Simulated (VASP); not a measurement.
# ZnAg (P4/mmm) in VASP: a series of runs

The runs below take ZnAg through single point, with r2SCAN.

Everything below comes from runs of VASP 6.6.1. Logs are shortened: lines on timing, memory, paths and dates and some standing lists are left out, and cuts for length are marked.

## (1) The cell of the first run

It takes space group P4/mmm (No. 123, tetragonal). The conventional cell has a = 3.245 Å, b = 3.245 Å, c = 2.985 Å, α = 90.00°, β = 90.00°, γ = 90.00°. Zn (site symmetry 4/mmm) has 8 Ag at 2.74 Å and 6 Zn at 2.99 to 3.24 Å within 3.6 Å. Within 3.6 Å of Ag (site symmetry 4/mmm) lie 8 Zn at 2.74 Å and 6 Ag at 2.99 to 3.24 Å.

## (2) Single point, r2SCAN

File POSCAR:

```
ZnAg
1.0
    3.2449478288      0.0000000000      0.0000000000
    0.0000000000      3.2449478288      0.0000000000
    0.0000000000      0.0000000000      2.9853520025
Zn Ag
1 1
Direct
    0.5000000000      0.5000000000      0.5000000000
    0.0000000000      0.0000000000      0.0000000000
```

File INCAR.step1:

```
SYSTEM = ZnAg
PREC = Accurate ; ENCUT = 520
ISMEAR = 0 ; SIGMA = 0.15
LREAL = .FALSE. ; LASPH = .TRUE.
NELM = 80 ; NBANDS = 18
GGA = PE ; ALGO = Normal
EDIFF = 1E-4 ; LWAVE = .TRUE.
LCHARG = .FALSE.
```

File INCAR.step2:

```
SYSTEM = ZnAg
PREC = Accurate ; ENCUT = 520
EDIFF = 1E-7 ; ISMEAR = 0
SIGMA = 0.15 ; LREAL = .FALSE.
LASPH = .TRUE. ; NELM = 80
ALGO = Normal ; ISIF = 2
LWAVE = .FALSE. ; LCHARG = .FALSE.
METAGGA = R2SCAN ; LMIXTAU = .TRUE.
NBANDS = 18 ; ISTART = 1
```

File KPOINTS:

```
Automatic mesh
0
G
  16 16 16
  0 0 0
```

Potentials or basis: VASP PAW PBE potentials, release 64 (Zn, Ag).

The run is started by

```sh
$ cat potpaw_PBE.64/Zn/POTCAR potpaw_PBE.64/Ag/POTCAR > POTCAR
$ cp INCAR.step1 INCAR
$ mpirun -np 1 vasp_std > vasp.out
$ cp INCAR.step2 INCAR
$ mpirun -np 1 vasp_std > vasp.out
```

OUTCAR:

```text
SYSTEM = ZnAg
   PREC = Accurate
   ENCUT = 520
   EDIFF = 1E-7
   ISMEAR = 0
   LREAL = .FALSE.
   LASPH = .TRUE.
   NELM = 80
   ISIF = 2
   METAGGA = R2SCAN
   ISTART = 1

 ion  position               nearest neighbor table
   1  0.500  0.500  0.500-   2 2.74   2 2.74   2 2.74   2 2.74   2 2.74   2 2.74   2 2.74   2 2.74

   2  0.000  0.000  0.000-   1 2.74   1 2.74   1 2.74   1 2.74   1 2.74   1 2.74   1 2.74   1 2.74

  LATTYP: Found a simple tetragonal cell.
 ALAT       =     3.2449478288
 C/A-ratio  =     0.9200000000

  Lattice vectors:

 A1 = (   3.2449478288,   0.0000000000,   0.0000000000)
 A2 = (   0.0000000000,   3.2449478288,   0.0000000000)
 A3 = (   0.0000000000,   0.0000000000,   2.9853520025)

Analysis of symmetry for initial positions (statically):
=====================================================================
 Subroutine PRICEL returns:
 Original cell was already a primitive cell.

 Routine SETGRP: Setting up the symmetry group for a
 simple tetragonal supercell.

 Subroutine GETGRP returns: Found 16 space group operations
 (whereof 16 operations were pure point group operations)
 out of a pool of 16 trial point group operations.

The static configuration has the point symmetry D_4h.

Analysis of symmetry for dynamics (positions and initial velocities):
=====================================================================
 Subroutine PRICEL returns:
 Original cell was already a primitive cell.

 Routine SETGRP: Setting up the symmetry group for a
 simple tetragonal supercell.

 Subroutine GETGRP returns: Found 16 space group operations
 (whereof 16 operations were pure point group operations)
 out of a pool of 16 trial point group operations.

The dynamic configuration has the point symmetry D_4h.

 Subroutine INISYM returns: Found 16 space group operations
 (whereof 16 operations are pure point group operations),
 and found     1 'primitive' translations

----------------------------------------------------------------------------------------

                                     Primitive cell

  volume of cell :      31.4348

  direct lattice vectors                    reciprocal lattice vectors
     3.244947829  0.000000000  0.000000000     0.308171364  0.000000000  0.000000000
     0.000000000  3.244947829  0.000000000     0.000000000  0.308171364  0.000000000
     0.000000000  0.000000000  2.985352002     0.000000000  0.000000000  0.334968874

  length of vectors
     3.244947829  3.244947829  2.985352002     0.308171364  0.308171364  0.334968874

  position of ions in fractional coordinates (direct lattice)
     0.500000000  0.500000000  0.500000000
     0.000000000  0.000000000  0.000000000

  ion indices of the primitive-cell ions
   primitive index   ion index
                 1           1
                 2           2

----------------------------------------------------------------------------------------

 KPOINTS: Automatic mesh

Automatic generation of k-mesh.
 Grid dimensions read from file:
 generate k-points for:   16   16   16

 Generating k-lattice:

  Cartesian coordinates                     Fractional coordinates (reciprocal lattice)
     0.019260710  0.000000000  0.000000000     0.062500000  0.000000000  0.000000000
     0.000000000  0.019260710  0.000000000     0.000000000  0.062500000  0.000000000
     0.000000000  0.000000000  0.020935555     0.000000000  0.000000000  0.062500000

  Length of vectors
     0.019260710  0.019260710  0.020935555

  Shift w.r.t. Gamma in fractional coordinates (k-lattice)
     0.000000000  0.000000000  0.000000000

 Subroutine IBZKPT returns following result:
 ===========================================

 Found    405 irreducible k-points:

 Following reciprocal coordinates:
            Coordinates               Weight
  0.000000  0.000000  0.000000      1.000000
  0.062500  0.000000  0.000000      4.000000
  0.125000  0.000000  0.000000      4.000000
  0.187500  0.000000  0.000000      4.000000
  0.250000  0.000000  0.000000      4.000000
  0.312500  0.000000  0.000000      4.000000
[... 16 lines left out ...]
  0.437500  0.125000  0.000000      8.000000
  0.500000  0.125000  0.000000      4.000000
 [... further k-points ...]
   k-points           NKPTS =    405   k-points in BZ     NKDIM =    405   number of bands    NBANDS=     18
   number of dos      NEDOS =    301   number of ions     NIONS =      2
   total plane-waves  NPLWV =  13824
   dimension x,y,z NGX =    24 NGY =   24 NGZ =   24
   dimension x,y,z NGXF=    48 NGYF=   48 NGZF=   48
   ions per type =               1   1
   NGX,Y,Z   is equivalent  to a cutoff of  12.30, 12.30, 13.36 a.u.
   NGXF,Y,Z  is equivalent  to a cutoff of  24.59, 24.59, 26.73 a.u.
 SYSTEM =  ZnAg
   PREC   = accura    normal or accurate (medium, high low for compatibility)
   ISTART =      1    job   : 0-new  1-cont  2-samecut
   ICHARG =      0    charge: 1-file 2-atom 10-const
   ISPIN  =      1    spin polarized calculation?
   LNONCOLLINEAR =      F non collinear calculations
   LSORBIT =      F    spin-orbit coupling
   LASPH  =      T    aspherical Exc in radial PAW
   ENCUT  =  520.0 eV  38.22 Ry    6.18 a.u.   6.03  6.03  5.55*2*pi/ulx,y,z
   NELM   =     80;   NELMIN=  2; NELMDL=  0     # of ELM steps
   EDIFF  = 0.1E-06   stopping-criterion for ELM
   LREAL  =      F    real-space projection
   EDIFFG = 0.1E-05   stopping-criterion for IOM
   NSW    =      0    number of steps for IOM
   IBRION =     -1    ionic relax: 0-MD 1-quasi-New 2-CG
   NFREE  =      0    steps in history (QN), initial steepest desc. (CG)
   ISIF   =      2    stress and relaxation
   ISYM   =      2    0-nonsym 1-usesym 2-fastsym
   POTIM  = 0.5000    time-step for ionic-motion
   TEBEG  =    0.0;   TEEND  =   0.0 temperature during run
   PSTRESS=    0.0 pullay stress
   NELECT =      23.0000    total number of electrons
   NUPDOWN=      -1.0000    fix difference up-down
   EMIN   =  10.00;   EMAX   =-10.00  energy-range for DOS
   EFERMI =   0.00;   METHOD = LEGACY
   ISMEAR =     0;   SIGMA  =   0.15  broadening in eV -4-tet -1-fermi 0-gaus
   EFERMI_NEDOS =   21; number of points for ismear=-14 and -15
   IALGO  =     38    algorithm
   IMIX   =      4    mixing-type and parameters
     AMIX     =   0.40;   BMIX     =  1.00
     AMIX_MAG =   1.60;   BMIX_MAG =  1.00
  volume/ion in A,a.u.               =      15.72       106.07
  Fermi-wavevector in a.u.,A,eV,Ry     =   1.475187  2.787699 29.608687  2.176177
  Thomas-Fermi vector in A             =   2.589867
   LORBIT       =      0    0 simple, 1 ext, 2 COOP (PROOUT), +10 PAW based schemes
   METAGGA = R2SCAN    functional components
   LHFCALC =     F    Hartree Fock is set to
   AEXX    =    0.0000 exact exchange contribution
   IVDW    =     0    specifies the selected vdW correction
   LEPSILON=     F    determine dielectric tensor
   LRPA    =     F    only Hartree local field effects (RPA)
 non-spin polarized calculation
 Gauss-broadening in eV      SIGMA  =   0.15
  energy-cutoff  :      520.00
  volume of cell :       31.43
 maximum number of plane-waves:       868
   NGX = 13   NGY = 13   NGZ = 11

 number of electron      23.0000007 magnetization

 Free energy of the ion-electron system (eV)
  ---------------------------------------------------
  ext. energy  EPLUGINS =         0.00000000
  ---------------------------------------------------
  free energy    TOTEN  =       -30.31445116 eV

  energy without entropy =      -30.30925981  energy(sigma->0) =      -30.31185549

 E-fermi :   6.2833     XC(G=0): -13.0670

 val. band max:        6.2780514711   @ k =   0.4375   0.3125   0.4375
 cond. band min:       6.3205799398   @ k =   0.3125   0.2500   0.0000
 fundamental gap:      0.0425284686
 Fermi energy:         6.2833150882

 k-point     1 :       0.0000    0.0000    0.0000
  band No.  band energies     occupation
      1      -3.5477      2.00000
      2      -2.0332      2.00000
      3      -2.0293      2.00000
      4      -1.5013      2.00000
      5      -1.3626      2.00000
      6      -1.3626      2.00000
[... 10 lines left out ...]
     17      19.3142      0.00000
     18      25.5678      0.00000

 k-point     2 :       0.0625    0.0000    0.0000
  band No.  band energies     occupation
      1      -3.4842      2.00000
      2      -2.0218      2.00000
      3      -2.0129      2.00000
      4      -1.5005      2.00000
      5      -1.3630      2.00000
      6      -1.3586      2.00000
[... 10 lines left out ...]
     17      19.3150      0.00000
     18      25.2847      0.00000

 k-point     3 :       0.1250    0.0000    0.0000
  band No.  band energies     occupation
      1      -3.2959      2.00000
      2      -1.9893      2.00000
      3      -1.9649      2.00000
      4      -1.4980      2.00000
      5      -1.3641      2.00000
      6      -1.3472      2.00000
[... 10 lines left out ...]
     17      19.3463      0.00000
     18      24.4527      0.00000

 k-point     4 :       0.1875    0.0000    0.0000
  band No.  band energies     occupation
      1      -2.9907      2.00000
      2      -1.9388      2.00000
      3      -1.8899      2.00000
      4      -1.4934      2.00000
      5      -1.3653      2.00000
      6      -1.3300      2.00000
[... 375 lines left out ...]
      4      -1.4046      2.00000
      5      -1.2983      2.00000
      6      -0.9728      2.00000
[... 10 lines left out ...]
     17      20.1487      0.00000
     18      22.0337      0.00000

 k-point    23 :       0.4375    0.1250    0.0000
  band No.  band energies     occupation
      1      -1.8307      2.00000
      2      -1.6340      2.00000
      3      -1.5753      2.00000
      4      -1.3990      2.00000
      5      -1.3039      2.00000
      6      -0.5395      2.00000
[... 10 lines left out ...]
     17      20.4985      0.00000
     18      20.8743      0.00000

 k-point    24 :       0.5000    0.1250    0.0000
  band No.  band energies     occupation
      1      -1.8116      2.00000
      2      -1.6042      2.00000
      3      -1.5810      2.00000
      4      -1.3962      2.00000
      5      -1.3067      2.00000
      6      -0.2822      2.00000
[... 10 lines left out ...]
     17      20.2171      0.00000
     18      20.6849      0.00000

 [... further k-points ...]
[... 5 lines left out ...]
  --------------------------------------------------------------------------------------
  -------------------------------------------------------------------------------------
  Total       -0.3103869     -0.3103869      0.0965909      0.0000000      0.0000000      0.0000000
  in kB      -15.8198745    -15.8198745      4.9230684      0.0000000      0.0000000      0.0000000
  external PRESSURE =      -8.9055602 kB  Pullay stress =       0.0000000 kB

 VOLUME and BASIS-vectors are now :
 -----------------------------------------------------------------------------
  energy-cutoff  :      520.00
  volume of cell :       31.43
      direct lattice vectors                 reciprocal lattice vectors
     3.244947829  0.000000000  0.000000000     0.308171364  0.000000000  0.000000000
     0.000000000  3.244947829  0.000000000     0.000000000  0.308171364  0.000000000
     0.000000000  0.000000000  2.985352002     0.000000000  0.000000000  0.334968874

 POSITION                                       TOTAL-FORCE (eV/Angst)
 -----------------------------------------------------------------------------------
      1.62247      1.62247      1.49268         0.000000      0.000000      0.000000
      0.00000      0.00000      0.00000         0.000000      0.000000      0.000000
 -----------------------------------------------------------------------------------
    total drift:                                0.000000      0.000000     -0.000000

  FREE ENERGIE OF THE ION-ELECTRON SYSTEM (eV)
  ---------------------------------------------------
  free  energy   TOTEN  =       -30.3144511617 eV

  energy  without entropy=      -30.3092598137  energy(sigma->0) =      -30.31185549
```

Run time: 6.4 min. Hardware: 1 thread of Intel Xeon Platinum 8375C at 2.90GHz (Ice Lake), shared host; peak memory 0.34 GiB.

Results:

| Item | Value |
| --- | --- |
| Free energy | -30.3145 eV |
| Pressure | -0.9 GPa |
| Band gap on the k mesh | zero (an odd number of electrons rules out a gap without spin polarisation) |

Caveat: the PAW data sets were made with another functional, which shifts forces and pressure a little.

(Part 1 of 2 ends here.)

The gap in the log of VASP goes by the Fermi energy; the results here count the filled bands.